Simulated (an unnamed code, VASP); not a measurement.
# PtSe2 (Sudovikovite): VASP beside the unnamed code

Aim: how closely do two programs agree when they are given the same cell, functional and k mesh? The structure shown is the start of the unnamed-code relaxation below; VASP solves that cell, so the two are compared at the walk's first step.

Program: the unnamed code. Level of theory: plane waves, with VASP 6.6.1 beside it; PBE with D3(BJ). Results are calculated unless marked as measured.

**1. The structure**

It takes space group P-3m1 (No. 164, trigonal). Conventional cell: a = 3.835 Å, b = 3.835 Å, c = 4.614 Å, α = 90.00°, β = 90.00°, γ = 120.00°. Se has 3 Pt at 2.57 Å nearest. Nearest to Pt lie 6 Se at 2.57 Å. Farther neighbours and most contacts between anions are not listed.

**2. The unnamed code: relaxation, PBE with D3(BJ)**

The unnamed code runs on its PAW soft_1 files.

The two programs are compared at the cell with which this relaxation starts, whose forces are those of its first step.

The input, input.yaml:

```yaml
crystal:
  lattice:
    - [3.835298848, 0.0, 0.0]
    - [-1.917649424, 3.3214662334, 0.0]
    - [0.0, 0.0, 4.6136804752]
  atoms:
    - { symbol: Se, position: [0.3333333333, 0.6666666667, 0.281970411] }
    - { symbol: Se, position: [0.6666666667, 0.3333333333, 0.718029589] }
    - { symbol: Pt, position: [0.0, 0.0, 0.0] }
kpoints:
  mp_grid: { grid: [15, 15, 10] }
hamiltonian:
  xc: pbe
  dispersion: d3bj
  pseudopotentials: { kind: paw, paw: { folder: soft_1 } }
scf:
  occupations: { method: methfessel_paxton, width: 0.2 }
output:
  forces: true
  stress: true
  eigenvalues: true
relax:
  adjacent_minimum: "off"
  f_tol: 0.001
  max_steps: 60
  cell: { stress_tol: 0.01, fix: [volume] }
```

On the command line:

```bash
$ dft run input.yaml --threads 4 --pin off --max-ram 10240MiB --backend cpu --events-out ev --progress --plain --runs-dir out
```

Numbers of over 12 decimals in the logs are rounded to 6 here.

Log:

```text
Engine: dft, x86_64-unknown-linux-gnu
Pseudopotentials: kind: paw
Pseudopotential: Se, paw, valence charge 16, recommended cutoff 420 eV (normal), soft_1/Se.paw
Pseudopotential: Pt, paw, valence charge 18, recommended cutoff 420 eV (normal), soft_1/Pt.paw
Functional definition: PBE
  parameter kappa = 0.804
  parameter beta = 0.066725
  exchange = pbe_x(kappa = kappa, mu = beta*pi^2/3)
  correlation = pbe_c(beta = beta)
Crystal: 3 atoms, lattice volume = 58.773 Å³
Basis set: ecut = 420 eV, 1143 PW (Γ), exchange–correlation on 54×54×64 points (8 copies of the dense FFT grid, shifted against one another)
Bands: 30, of which v1, the nominal top of the filled ones, is band 25 counted from 1 (24 counted from 0)
Symmetry: 12 space group operations
Space group: P-3m1 (ITA 164), of the structure as read, at distance tolerance 3.9e-5 Å
k-points: 238 of 2250
Non-local potential: Se, projectors of the file, l = 0: 2, l = 1: 2, l = 2: 3, l = 3: 1
Non-local potential: Pt, projectors of the file, l = 0: 3, l = 1: 2, l = 2: 2, l = 3: 1
PAW form: soft (Blöchl's): semilocal exchange-correlation on the pseudo side does not see the compensation charge
PAW one-centre angular grid: Se, 590 points (default); XC on 64 Gauss nodes
PAW one-centre angular grid: Pt, 590 points (default); XC on 64 Gauss nodes
Initial density: superposition of atomic densities (chi_scale 0.1, normalization cell, long waves kept (reshape's long-wave potential 0.00 eV rms))
Initial wavefunctions: pseudopotential atomic-orbital guess
Functional: x = pbe(κ = 0.804, μ = 0.219515), c = pbe(β = 0.066725)
SCF iter   1: F=—  HF=-23465.506718 eV  |F-HF|=—  |Δ(HF+E_count)|=         —  Δρ=4.56e-2  dr2=6.03e-1  ethr=3.10e-3  ⟨swp⟩=5.0  Hψ=25816  notcnv=0
preconditioner: auto → Kerker (q_TF=auto, 2.656 Å⁻¹)  [metal: Δε(μ)=0.034 eV  Ē_g=9.867 eV  σ=0.200 eV  W_gap=0.14  n_scr=20 (ndim 8)  ℏωp=22.7 eV  f_vac=0.003  D(μ)=0.60/eV (n_scr^D=0)]
SCF iter   2: F=—  HF=-23465.417824 eV  |F-HF|=—  |Δ(HF+E_count)|=   8.89e-2  S|Δr|=    0.00e0  Δρ=2.58e-2  dr2=2.19e-1  ethr=1.21e-3  ⟨swp⟩=2.0  Hψ=9794  notcnv=0  defer=79
SCF iter   3: F=—  HF=-23465.371140 eV  |F-HF|=—  |Δ(HF+E_count)|=   4.67e-2  S|Δr|=    0.00e0  Δρ=3.32e-3  dr2=1.48e-2  ethr=4.38e-4  ⟨swp⟩=2.0  Hψ=10253  notcnv=0  defer=79
SCF iter   4: F=—  HF=-23465.370534 eV  |F-HF|=—  |Δ(HF+E_count)|=   6.06e-4  S|Δr|=    0.00e0  Δρ=1.13e-3  dr2=1.50e-3  ethr=2.97e-5  ⟨swp⟩=2.0  Hψ=12092  notcnv=0  defer=79
SCF iter   5: F=—  HF=-23465.369686 eV  |F-HF|=—  |Δ(HF+E_count)|=   8.48e-4  S|Δr|=    0.00e0  Δρ=6.26e-4  dr2=4.44e-4  ethr=2.99e-6  ⟨swp⟩=2.0  Hψ=11983  notcnv=0  defer=79
SCF iter   6: F=—  HF=-23465.369661 eV  |F-HF|=—  |Δ(HF+E_count)|=   2.53e-5  S|Δr|=    0.00e0  Δρ=2.05e-4  dr2=2.53e-5  ethr=8.89e-7  ⟨swp⟩=2.0  Hψ=9229  notcnv=0  defer=79
SCF iter   7: F=—  HF=-23465.369665 eV  |F-HF|=—  |Δ(HF+E_count)|=   4.68e-6  S|Δr|=    0.00e0  Δρ=5.49e-5  dr2=2.68e-6  ethr=5.07e-8  ⟨swp⟩=2.0  Hψ=12751  notcnv=0  defer=79
SCF iter   8: F=—  HF=-23465.369666 eV  |F-HF|=—  |Δ(HF+E_count)|=   5.08e-7  S|Δr|=    0.00e0  Δρ=1.99e-5  dr2=4.03e-7  ethr=5.37e-9  ⟨swp⟩=2.0  Hψ=9836  notcnv=0  defer=79
SCF iter   9: F=-23465.369666 eV  HF=-23465.369666 eV  |F-HF|=1.23e-8  |Δ(HF+E_count)|=   1.11e-7  S|Δr|=    0.00e0  Δρ=5.80e-6  dr2=2.29e-8  ethr=2.00e-10  ⟨swp⟩=6.4  Hψ=31529  notcnv=0
SCF 1 converged in 9 iterations: F = -23465.369666 eV  dr2 = 2.29e-8
  greatest PAW one-centre occupation: 1.000 electrons in one spin orbital (limit 2), on the Pt atom at site 2 (counted from 0), in its partial waves of l = 0
relax step   1: F+E_penalty+E_count = -23465.36966597 eV  Δ(F+E_penalty+E_count) = +0.000e0 eV  max|allowed force component| = 7.723e-1 eV/Å  Δτ_max = 0.0000 Å  P = -3.834 GPa  Ω = 58.773 Å³  fix = [volume]  reactions: volume -3.834 GPa  (9 SCF iters, dr2 threshold 1.00e-7 eV, accepted)
[...]
relax step   3: F+E_penalty+E_count = -23465.44415927 eV  Δ(F+E_penalty+E_count) = -6.260e-2 eV  max|allowed force component| = 4.580e-2 eV/Å  Δτ_max = 0.0719 Å  P = +0.214 GPa  Ω = 58.773 Å³  energy of the carried Pulay correction = +9.921e-18 eV  fix = [volume]  reactions: volume +0.214 GPa  (6 SCF iters, dr2 threshold 3.00e-7 eV, accepted)
[...]
relax step   4: F+E_penalty+E_count = -23465.44462085 eV  Δ(F+E_penalty+E_count) = -4.616e-4 eV  max|allowed force component| = 4.565e-3 eV/Å  Δτ_max = 0.0036 Å  P = +0.548 GPa  Ω = 58.773 Å³  energy of the carried Pulay correction = +3.968e-17 eV  fix = [volume]  reactions: volume +0.548 GPa  (4 SCF iters, dr2 threshold 1.75e-7 eV, accepted)
[...]
relax step   5: F+E_penalty+E_count = -23465.44463482 eV  Δ(F+E_penalty+E_count) = -1.396e-5 eV  max|allowed force component| = 7.042e-5 eV/Å  Δτ_max = 0.0004 Å  P = +0.606 GPa  Ω = 58.773 Å³  energy of the carried Pulay correction = +4.464e-17 eV  fix = [volume]  reactions: volume +0.606 GPa  (4 SCF iters, dr2 threshold 7.38e-9 eV, accepted)
[...]
relax step   6: F+E_penalty+E_count = -23465.44456416 eV  Δ(F+E_penalty+E_count) = +7.066e-5 eV  max|allowed force component| = 4.125e-5 eV/Å  Δτ_max = 0.0000 Å  P = +0.609 GPa  Ω = 58.773 Å³  fix = [volume]  reactions: volume +0.609 GPa  stress off target by 8.04e-4 GPa on what of the cell is left free  SCF on the basis re-selected at this cell (its energy is not comparable with the rows above)  (8 SCF iters)
basis re-selected at this cell: Δ(F+E_penalty+E_count) = +7.066e-5 eV, ΔP = +0.003 GPa vs the last step (what re-selecting the basis moved, of the pressure what is left beyond the Pulay correction that the steps carried, after the strain that the cell walked since its last selection, with what the two solves' SCF thresholds leave and, on support functions, any second-order correction that the steps lacked; it is no m [...]
SCF converged after 8 iterations
Stability not checked: this state was not tested for a lower state beside it, because cold or Methfessel-Paxton smearing, or corrected tetrahedra, fill the levels in a way that the test cannot read (fill_not_monotonic; see scf.lower_state_search)
Free energy (F): -23465.444564 eV
Harris-Foulkes:  -23465.444564 eV  (|F-HF|=3.64e-12)
Internal energy: -23465.445598 eV  (E = F + TS)
E sigma→0 (E₀):  -23465.444823 eV
Entropy (-TS):   0.001034 eV (0.345 meV/atom)
Fermi energy:    13.508009 eV
--- Per-component energies (eV) ---
  E_band       = -944.653887
  E_kinetic    = 818.315437
  E_local      = -6825.112967  (includes V_loc(G=0)·N_el)
  E_nonlocal   = -503.926889
  E_hartree    = 3357.333979
  E_xc         = -403.260180
  E_vxc        = -453.237063  (∫ρ·V_xc dr)
  E_paw        = -13744.684642  (= ΣΔE_a)
  E_vpaw       = -695.360751  (= ΣTr[D̂ρ^β])
  E_aug_tail   = 0.000388  (compensation charges beyond the density's cutoff)
  E_ewald      = -6162.623617
  E_disp       = -1.487108  (pairwise vdW)
  E_smearing   = 0.001034  (= −TS)
  E_closure    = -0.000000  (closes the sum)
  Σ components = -23465.444564   (vs F -23465.444564, Δ=0.00e0)
--- Forces (eV/Å), atoms counted from 1 ---
  atom   1  Se    -0.00000000     0.00000000     0.00004125
  atom   2  Se     0.00000000    -0.00000000    -0.00004125
  atom   3  Pt     0.00000000    -0.00000000     0.00000000
  max |Σ_I F_I| component: 4.21e-30 eV/Å
--- Stress (GPa, compression-positive) ---
        0.609514      -0.000000      -0.000000
       -0.000000       0.609514       0.000000
       -0.000000       0.000000       0.608309
  P = ⅓ Tr σ = 0.6091 GPa (6.091 kbar)
--- Band table (eV; the first three rows and the last of 238) ---
  k-point 0: bands = [... 21 lower, 11.0384, 12.5069, 12.5069, 14.3374, 14.5382, 14.5382, 16.8340, 17.6643, ... 1 higher]
  k-point 1: bands = [... 21 lower, 11.0332, 12.4125, 12.4125, 14.0212, 14.6741, 14.6741, 16.9334, 17.9791, ... 1 higher]
  k-point 2: bands = [... 21 lower, 11.0102, 12.1980, 12.1980, 13.3159, 15.0077, 15.0077, 17.2531, 18.6454, ... 1 higher]
  k-point 237: bands = [... 21 lower, 9.2296, 10.0655, 11.0224, 11.0224, 15.9219, 15.9219, 20.1581, 21.1106, ... 1 higher]
--- Relaxed structure (5 steps of the walk, 5 accepted, 1 SCFs on fresh bases) ---
  F+E_penalty+E_count = -23465.44456416 eV   max|allowed force component| = 4.125e-5 eV/Å   (the final SCF, on the basis selected at the relaxed cell)
  cell:  # Å, volume = 58.7728 Å³
    - [3.768158, 0, 8.76162558914874e-18]
    - [-1.884079, 3.263320, -4.38081279457437e-18]
    - [1.0539815152395036e-17, 0, 4.779559]
  atoms:
    - { symbol: Se, position: [0.333333, 0.666667, 0.267504] }
    - { symbol: Se, position: [0.666667, 0.333333, 0.732496] }
    - { symbol: Pt, position: [0, 0, 0] }
```

Wall time 42 s (4 threads of Intel Xeon at 2.70GHz, shared host); peak memory 0.67 GiB.

**3. VASP: single point, PBE with D3(BJ), start cell, pair 1**

The same cell, functional, mesh and smearing now go to VASP, with its own data sets.

Lines of VASP's logs that name or quote its potential files are left out.

The input, INCAR:

```
SYSTEM = PtSe2
PREC = Accurate
ENCUT = 400
EDIFF = 1E-06
NELM = 120
ISMEAR = 1
SIGMA = 0.2
LREAL = .FALSE.
ALGO = Normal
GGA = PE
IVDW = 12
NBANDS = 17
LASPH = .TRUE.
LORBIT = 11
LWAVE = .FALSE.
LCHARG = .FALSE.
ISIF = 2
GGA_COMPAT = .FALSE.
KPAR = 2
```

The input, POSCAR:

```
PtSe2
1.0
    3.8352990000      0.0000000000      0.0000000000
   -1.9176490000      3.3214660000      0.0000000000
    0.0000000000      0.0000000000      4.6136800000
Se Pt
2 1
Direct
    0.3333332966      0.6666667670      0.2819703577
    0.6666664427      0.3333332330      0.7180296423
    0.0000000000      0.0000000000      0.0000000000
```

The input, KPOINTS:

```
Automatic mesh
0
Gamma
15 15 10
0 0 0
```

PAW data sets: Se and Pt (PBE family, release 64).

On the command line:

```bash
$ mpirun -np 2 vasp_std
```

Log:

```text
[banner, memory and clock lines left out]
running    2 mpi-ranks, on    1 nodes
 distrk:  each k-point on    1 cores,    2 groups
 distr:  one band on    1 cores,    1 groups

 POSCAR found type information on POSCAR SePt
 POSCAR found :  2 types and       3 ions
 LDA part: xc-table for (Slater+PW92), standard interpolation
 POSCAR, INCAR and KPOINTS ok, starting setup
 FFT: planning ... GRIDC
 FFT: planning ... GRID_SOFT
 FFT: planning ... GRID
 WAVECAR not read
 entering main loop
       N       E                     dE             d eps       ncg     rms          rms(c)
DAV:   1     0.893085721852E+02    0.89309E+02   -0.87989E+03  8548   0.919E+02
DAV:   2    -0.111262089637E+02   -0.10043E+03   -0.97635E+02 10298   0.194E+02
DAV:   3    -0.147301815889E+02   -0.36040E+01   -0.35773E+01  9554   0.377E+01
DAV:   4    -0.147538294729E+02   -0.23648E-01   -0.23639E-01 10575   0.335E+00
DAV:   5    -0.147540586172E+02   -0.22914E-03   -0.22914E-03  9980   0.310E-01    0.110E+01
DAV:   6    -0.143443316635E+02    0.40973E+00   -0.46098E+00  8272   0.185E+01    0.741E+00
DAV:   7    -0.141129147219E+02    0.23142E+00   -0.86381E-01  8247   0.897E+00    0.355E+00
DAV:   8    -0.141028163507E+02    0.10098E-01   -0.61941E-02  8745   0.161E+00    0.806E-01
DAV:   9    -0.141003382617E+02    0.24781E-02   -0.80998E-03  9420   0.845E-01    0.213E-01
DAV:  10    -0.141004036658E+02   -0.65404E-04   -0.12804E-03  9255   0.217E-01    0.322E-02
DAV:  11    -0.141004085727E+02   -0.49069E-05   -0.49833E-05 10712   0.562E-02    0.240E-02
DAV:  12    -0.141004098085E+02   -0.12357E-05   -0.41178E-06  9048   0.153E-02    0.904E-03
DAV:  13    -0.141004097213E+02    0.87187E-07   -0.13877E-06  7521   0.717E-03
   1 F= -.15590144E+02 E0= -.15590807E+02  d E =0.198781E-02
```

From OUTCAR (step 3):

```text
ion  position               nearest neighbor table
   1  0.333  0.667  0.282-   3 2.57   3 2.57   3 2.57
   2  0.667  0.333  0.718-   3 2.57   3 2.57   3 2.57
   3  0.000  0.000  0.000-   1 2.57   2 2.57   1 2.57   2 2.57   2 2.57   1 2.57

  LATTYP: Found a hexagonal cell.
 ALAT       =     3.8352990000
 C/A-ratio  =     1.2029518429

 Subroutine GETGRP returns: Found 12 space group operations
 (whereof 12 operations were pure point group operations)

The static configuration has the point symmetry D_3d.

 Found    238 irreducible k-points:

   k-points           NKPTS =    238   k-points in BZ     NKDIM =    238   number of bands    NBANDS=     17

   dimension x,y,z NGX =    28 NGY =   28 NGZ =   30
   dimension x,y,z NGXF=    56 NGYF=   56 NGZF=   60

   ENCUT  =  400.0 eV  29.40 Ry    5.42 a.u.   6.25  6.25  7.52*2*pi/ulx,y,z

   NELECT =      22.0000    total number of electrons

 k-points in reciprocal lattice and weights: Automatic mesh
   0.00000000  0.00000000  0.00000000       0.000
   0.06666667  0.00000000  0.00000000       0.003
   0.13333333  0.00000000  0.00000000       0.003
   0.20000000  0.00000000  0.00000000       0.003
   0.26666667  0.00000000  0.00000000       0.003
   0.33333333  0.00000000  0.00000000       0.003
   0.40000000 -0.00000000  0.00000000       0.003
   0.46666667  0.00000000  0.00000000       0.003
   0.06666667  0.06666667  0.00000000       0.003
[...]
0.33333333  0.26666667  0.50000000       0.005
   0.33333333  0.33333333  0.50000000       0.001

 average (electrostatic) potential at core
       1 -52.5423       2 -52.5423       3 -68.0274

 E-fermi :   6.6681

 k-point     1 :       0.0000    0.0000    0.0000
  band No.  band energies     occupation
    ...
      6       3.2513      2.00000
      7       3.2513      2.00000
      8       4.4254      2.00000
      9       5.8003      2.00000
     10       5.8003      2.00000
     11       7.3374     -0.00002
     12       7.3374     -0.00002
     13       7.5419     -0.00000
     14      10.1712     -0.00000
     15      10.6198     -0.00000
    ...

 k-point     2 :       0.0667    0.0000    0.0000
  band No.  band energies     occupation
    ...
      6       3.1907      2.00000
      7       3.2173      2.00000
      8       4.3114      2.00000
      9       5.5276      2.00000
     10       5.6642      2.00000
     11       6.7633      0.28675
     12       7.4825     -0.00000
     13       8.1643     -0.00000
     14      10.3680     -0.00000
     15      10.9074      0.00000
    ...

 k-point     3 :       0.1333    0.0000    0.0000
  band No.  band energies     occupation
    ...
      7       3.1263      2.00000
      8       3.9665      2.00000
      9       5.0879      2.00000
     10       5.3503      2.00000
     11       6.2207      2.00690
     12       7.8195     -0.00000
     13       8.6054     -0.00000
     14      10.9178      0.00000
     15      11.6176      0.00000
     16      13.4336      0.00000
    ...

 Edisp (eV)   -1.48973

  Total      -1.84922    -1.84922    -0.57925    -0.00000     0.00000     0.00000
  in kB     -50.41069   -50.41067   -15.79067    -0.00001     0.00000     0.00000
  external pressure =      -38.87 kB  Pullay stress =        0.00 kB

  energy-cutoff  :      400.00
  volume of cell :       58.77
      direct lattice vectors                 reciprocal lattice vectors
     3.835299000  0.000000000  0.000000000     0.260735864  0.150535899  0.000000000
    -1.917649000  3.321466000  0.000000000     0.000000000  0.301071876  0.000000000
     0.000000000  0.000000000  4.613680000     0.000000000  0.000000000  0.216746718

 POSITION                                       TOTAL-FORCE (eV/Angst)
 -----------------------------------------------------------------------------------
      0.00000      2.21431      1.30092        -0.000000      0.000000     -0.766656
      1.91765      1.10716      3.31276         0.000000     -0.000000      0.766656
      0.00000      0.00000      0.00000        -0.000000     -0.000000      0.000000
 -----------------------------------------------------------------------------------
    total drift:                                0.000311     -0.000000     -0.000000

  FREE ENERGIE OF THE ION-ELECTRON SYSTEM (eV)
  ---------------------------------------------------
  free  energy   TOTEN  =       -15.5901441597 eV

  energy  without entropy=      -15.5921319710  energy(sigma->0) =      -15.59080676

 total charge
# of ion       s       p       d       tot
------------------------------------------
    1        1.493   2.185   0.070   3.748
    2        1.493   2.185   0.070   3.748
    3        0.651   0.601   8.014   9.266
--------------------------------------------------
tot          3.637   4.971   8.154  16.762

[... 3 further parts left out ...]
```

The run ends at a pressure of -3.89 GPa, with forces up to 0.77 eV/Å.

**4. Differences**

Known differences besides the potentials themselves: the data sets hold 50 valence electrons in the unnamed code (on its PAW soft_1 files) and 22 in VASP; the cutoff is 420 eV in the unnamed code and 400 eV in VASP. Total energies have different zeros and are not compared.

Forces (eV/Å; atoms numbered as in POSCAR):

```csv
atom,"unnamed code x, y, z","VASP x, y, z"
Se1,"0.000, 0.000, -0.772","0.000, 0.000, -0.767"
Se2,"0.000, 0.000, 0.772","0.000, 0.000, 0.767"
Pt3,"0.000, 0.000, 0.000","0.000, 0.000, 0.000"
```

The forces differ by 2.7 meV/Å r.m.s., which is 0.7 % of the r.m.s. force of 0.361 eV/Å (both taken over all components).

**5. The unnamed code: relaxation, PBE with D3(BJ)**

The two programs are compared at the cell with which this relaxation starts, whose forces are those of its first step. The cell compared in this pair holds 60.55 Å³, against 58.77 Å³ for the pair before.

The structure compared here is the start of the unnamed-code relaxation; VASP solves that cell, so the two are compared at the walk's first step.

input.yaml, the sections that differ from step 2:

```yaml
crystal:
  lattice:
    - [3.796845248, 0.0, 0.0]
    - [-1.898422624, 3.288164439, 0.0]
    - [0.0, 0.0, 4.8502610962]
  atoms:
    - { symbol: Se, position: [0.3333333333, 0.6666666667, 0.2656428092] }
    - { symbol: Se, position: [0.6666666667, 0.3333333333, 0.7343571908] }
    - { symbol: Pt, position: [0.0, 0.0, 0.0] }
# kpoints, hamiltonian, scf, output, relax: as in step 2
```

On the command line:

```bash
$ dft run input.yaml --threads 4 --pin off --max-ram 10240MiB --backend cpu --events-out ev --progress --plain --runs-dir out
```

Log:

```text
[...]
Crystal: 3 atoms, lattice volume = 60.554 Å³
Basis set: ecut = 420 eV, 1193 PW (Γ), exchange–correlation on 54×54×72 points (8 copies of the dense FFT grid, shifted against one another)
Bands: 30, of which v1, the nominal top of the filled ones, is band 25 counted from 1 (24 counted from 0)
Symmetry: 12 space group operations
[...]
k-points: 238 of 2250
[...]
--- Relaxed structure (5 steps of the walk, 5 accepted, 1 SCFs on fresh bases) ---
[...]
cell:  # Å, volume = 60.5538 Å³
    - [3.777457, 0, 2.1635812949072206e-18]
    - [-1.888729, 3.271374, -1.0817906474536026e-18]
    - [2.763856174726152e-18, 0, 4.900178]
  atoms:
    - { symbol: Se, position: [0.333333, 0.666667, 0.261758] }
    - { symbol: Se, position: [0.666667, 0.333333, 0.738242] }
    - { symbol: Pt, position: [0, 0, 0] }
[key lines of the parts left out:]
SCF converged after 7 iterations
Free energy (F): -23465.441776 eV
Fermi energy:    12.953250 eV
P = ⅓ Tr σ = -1.0020 GPa (-10.020 kbar)
```

Run time: 40 s. Hardware: 4 threads of Intel Xeon at 2.70GHz, shared host; peak memory 0.68 GiB.

(Part 1 of 2 ends here.)

[Lines on the potential files, build, host, timing and source positions are cut from VASP's logs without a mark.]

[Logs are printed without paths, hosts, clocks, repeated set-up lines and the standing remarks that a program may print on its own settings, such as how far it seeks lower states.]

[Hosts, paths, dates, database ids (printed as entryN), source tags and the programs' standing remarks are cut or masked in the printed files.]

[VASP runs that did not converge can be left out without a line of their own.]
